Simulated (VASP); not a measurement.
# LiAlAu (P6_3/mmc) in VASP: a series of runs, part 2 of 2

VASP 6.6.1. Earlier steps stand in the parts before.

**3. Single point, PBEsol**

Input file INCAR:

```
PREC     = Accurate       # precision mode
ENCUT    = 520            # plane-wave cutoff, eV
EDIFF    = 1E-6           # SCF threshold, eV
ISMEAR   = -1             # smearing method
SIGMA    = 0.1            # smearing width, eV
LREAL    = F              # projectors in reciprocal space
LASPH    = T              # aspherical terms in the spheres
NELM     = 100            # most SCF steps
ALGO     = Normal         # electronic algorithm
ISIF     = 2              # what is computed and relaxed
LWAVE    = F              # write WAVECAR
LCHARG   = F              # write CHGCAR
GGA      = PS             # functional
NBANDS   = 26             # bands
```

Input file KPOINTS:

```
regular mesh
0
Gamma
  3 3 2
```

Input file POSCAR:

```
LiAlAu
1.0
    4.3678320000      0.0000000000      0.0000000000
   -2.1839160000      3.7826540000      0.0000000000
    0.0000000000      0.0000000000      5.5397570000
Li Al Au
2 2 2
Direct
    0.3333333333      0.6666666667      0.7500000000
    0.6666666667      0.3333333333      0.2500000000
    0.3333333333      0.6666666667      0.2500000000
    0.6666666667      0.3333333333      0.7500000000
    0.0000000000      0.0000000000      0.0000000000
    0.0000000000      0.0000000000      0.5000000000
```

Potentials or basis: VASP PAW PBE potentials, release 64 (Li_sv, Al, Au).

On the command line:

```console
> cat potpaw_PBE.64/Li_sv/POTCAR potpaw_PBE.64/Al/POTCAR potpaw_PBE.64/Au/POTCAR > POTCAR
> mpirun -np 1 vasp_std > vasp.out
```

OUTCAR:

```text
PREC = Accurate
   ENCUT = 520
   EDIFF = 1E-6
   ISMEAR = -1
   LREAL = F
   LASPH = T
   NELM = 100
   ISIF = 2
   GGA = PS

 ion  position               nearest neighbor table
   1  0.333  0.667  0.750-   4 2.52   4 2.52   4 2.52   3 2.77   3 2.77   5 2.88   6 2.88   6 2.88
                             5 2.88   6 2.88   5 2.88
   2  0.667  0.333  0.250-   3 2.52   3 2.52   3 2.52   4 2.77   4 2.77   5 2.88   6 2.88   5 2.88
                             6 2.88   5 2.88   6 2.88
   3  0.333  0.667  0.250-   2 2.52   2 2.52   2 2.52   1 2.77   1 2.77   5 2.88   6 2.88   6 2.88
                             5 2.88   6 2.88   5 2.88
   4  0.667  0.333  0.750-   1 2.52   1 2.52   1 2.52   2 2.77   2 2.77   5 2.88   6 2.88   5 2.88
                             6 2.88   5 2.88   6 2.88
   5  0.000  0.000  0.000-   6 2.77   6 2.77   3 2.88   4 2.88   1 2.88   2 2.88   2 2.88   4 2.88
                             1 2.88   3 2.88   2 2.88   4 2.88   1 2.88   3 2.88
   6  0.000  0.000  0.500-   5 2.77   5 2.77   3 2.88   4 2.88   1 2.88   2 2.88   2 2.88   4 2.88
                             1 2.88   3 2.88   2 2.88   4 2.88   1 2.88   3 2.88

  LATTYP: Found a hexagonal cell.
 ALAT       =     4.3678320000
 C/A-ratio  =     1.2683081675

  Lattice vectors:

[... 172 lines left out ...]
 fundamental gap:      0.3955712665
 Fermi energy:         7.6182559618

 k-point     1 :       0.0000    0.0000    0.0000
  band No.  band energies     occupation
      1     -38.1653      2.00000
      2     -38.1630      2.00000
      3      -2.3618      2.00000
      4       0.4907      2.00000
      5       1.0617      2.00000
      6       1.0617      2.00000
[... 163 lines left out ...]
     25      14.4088      0.00000
     26      14.4241      0.00000

------------------------ aborting loop because EDIFF is reached ----------------------------------------

  FORCE on cell =-STRESS in cart. coord.  units (eV):
  Direction    XX          YY          ZZ          XY          YZ          ZX
  --------------------------------------------------------------------------------------
  -------------------------------------------------------------------------------------
  Total       -2.8894559     -2.8894567     -3.7253608      0.0000000     -0.0000000      0.0000000
  in kB      -50.5793667    -50.5793809    -65.2117205      0.0000000     -0.0000000      0.0000000
  external PRESSURE =     -55.4568227 kB  Pullay stress =       0.0000000 kB

 VOLUME and BASIS-vectors are now :
 -----------------------------------------------------------------------------
  energy-cutoff  :      520.00
  volume of cell :       91.53
      direct lattice vectors                 reciprocal lattice vectors
     4.367832000  0.000000000  0.000000000     0.228946535  0.132182325  0.000000000
    -2.183916000  3.782654000  0.000000000     0.000000000  0.264364650  0.000000000
     0.000000000  0.000000000  5.539757000     0.000000000  0.000000000  0.180513333

 POSITION                                       TOTAL-FORCE (eV/Angst)
 -----------------------------------------------------------------------------------
     -0.00000      2.52177      4.15482         0.000000      0.000000     -0.000000
      2.18392      1.26088      1.38494        -0.000000     -0.000000      0.000000
     -0.00000      2.52177      1.38494         0.000000      0.000000     -0.000000
      2.18392      1.26088      4.15482        -0.000000     -0.000000     -0.000000
      0.00000      0.00000      0.00000        -0.000000      0.000000      0.000000
      0.00000      0.00000      2.76988        -0.000000      0.000000      0.000000
 -----------------------------------------------------------------------------------
    total drift:                               -0.000000     -0.000000      0.000000

  FREE ENERGIE OF THE ION-ELECTRON SYSTEM (eV)
  ---------------------------------------------------
  free  energy   TOTEN  =       -22.0393449773 eV

  energy  without entropy=      -21.9395641959  energy(sigma->0) =      -21.98945459
```

OSZICAR:

```text
N       E                     dE             d eps       ncg     rms          rms(c)
DAV:   1     0.168171218968E+03    0.16817E+03   -0.15415E+04   312   0.128E+03
DAV:   2    -0.128927521157E+02   -0.18106E+03   -0.16873E+03   336   0.268E+02
DAV:   3    -0.248161105675E+02   -0.11923E+02   -0.11767E+02   492   0.513E+01
DAV:   4    -0.252342137049E+02   -0.41810E+00   -0.41527E+00   438   0.993E+00
DAV:   5    -0.252411347824E+02   -0.69211E-02   -0.69155E-02   434   0.115E+00    0.126E+01
DAV:   6    -0.223332271105E+02    0.29079E+01   -0.16127E+01   324   0.273E+01    0.892E+00
DAV:   7    -0.221023396301E+02    0.23089E+00   -0.84821E-01   328   0.704E+00    0.384E+00
DAV:   8    -0.220457135481E+02    0.56626E-01   -0.95273E-02   330   0.154E+00    0.816E-01
DAV:   9    -0.220394512798E+02    0.62623E-02   -0.14362E-02   370   0.848E-01    0.233E-01
DAV:  10    -0.220393499048E+02    0.10137E-03   -0.52731E-04   362   0.131E-01    0.486E-02
DAV:  11    -0.220393468283E+02    0.30765E-05   -0.25966E-05   366   0.269E-02    0.217E-02
DAV:  12    -0.220393455787E+02    0.12495E-05   -0.26202E-06   310   0.830E-03    0.307E-03
DAV:  13    -0.220393449773E+02    0.60143E-06   -0.10849E-06   170   0.733E-03
   1 F= -.22039345E+02 E0= -.21989455E+02  d E =-.997808E-01
```

Wall time 26 s (1 thread of Intel Xeon 8259CL, shared host); peak memory 0.2 GiB.

Results:

```
Free energy            : -22.0393 eV
Band gap on the k mesh : zero (bands 17 and 18 overlap by 4.49 eV)
```

Levels at points of the mesh, in eV from the Fermi level:
```csv
k point,band 13,band 14,band 15,band 16,band 17,band 18,band 19,band 20,band 21,band 22
"(0.00, 0.00, 0.00)",-4.27,-4.27,-1.47,0.37,0.37,2.03,2.03,2.76,2.99,2.99
"(0.00, 0.00, 0.50)",-5.53,-5.53,0.98,0.98,2.19,2.19,2.19,2.19,2.97,2.97
```

Caveat: the k points lie up to 0.57 Å⁻¹ apart, too coarse for converged energies and pressures of a metal; the cutoff is under 1.25 times the usual one of these potentials, so pressure, stress and relaxed cells hold a basis-set (Pulay) error; the PAW data sets were made with another functional, which shifts forces and pressure a little; spin-orbit coupling is left out, which moves the levels of the heavy elements.
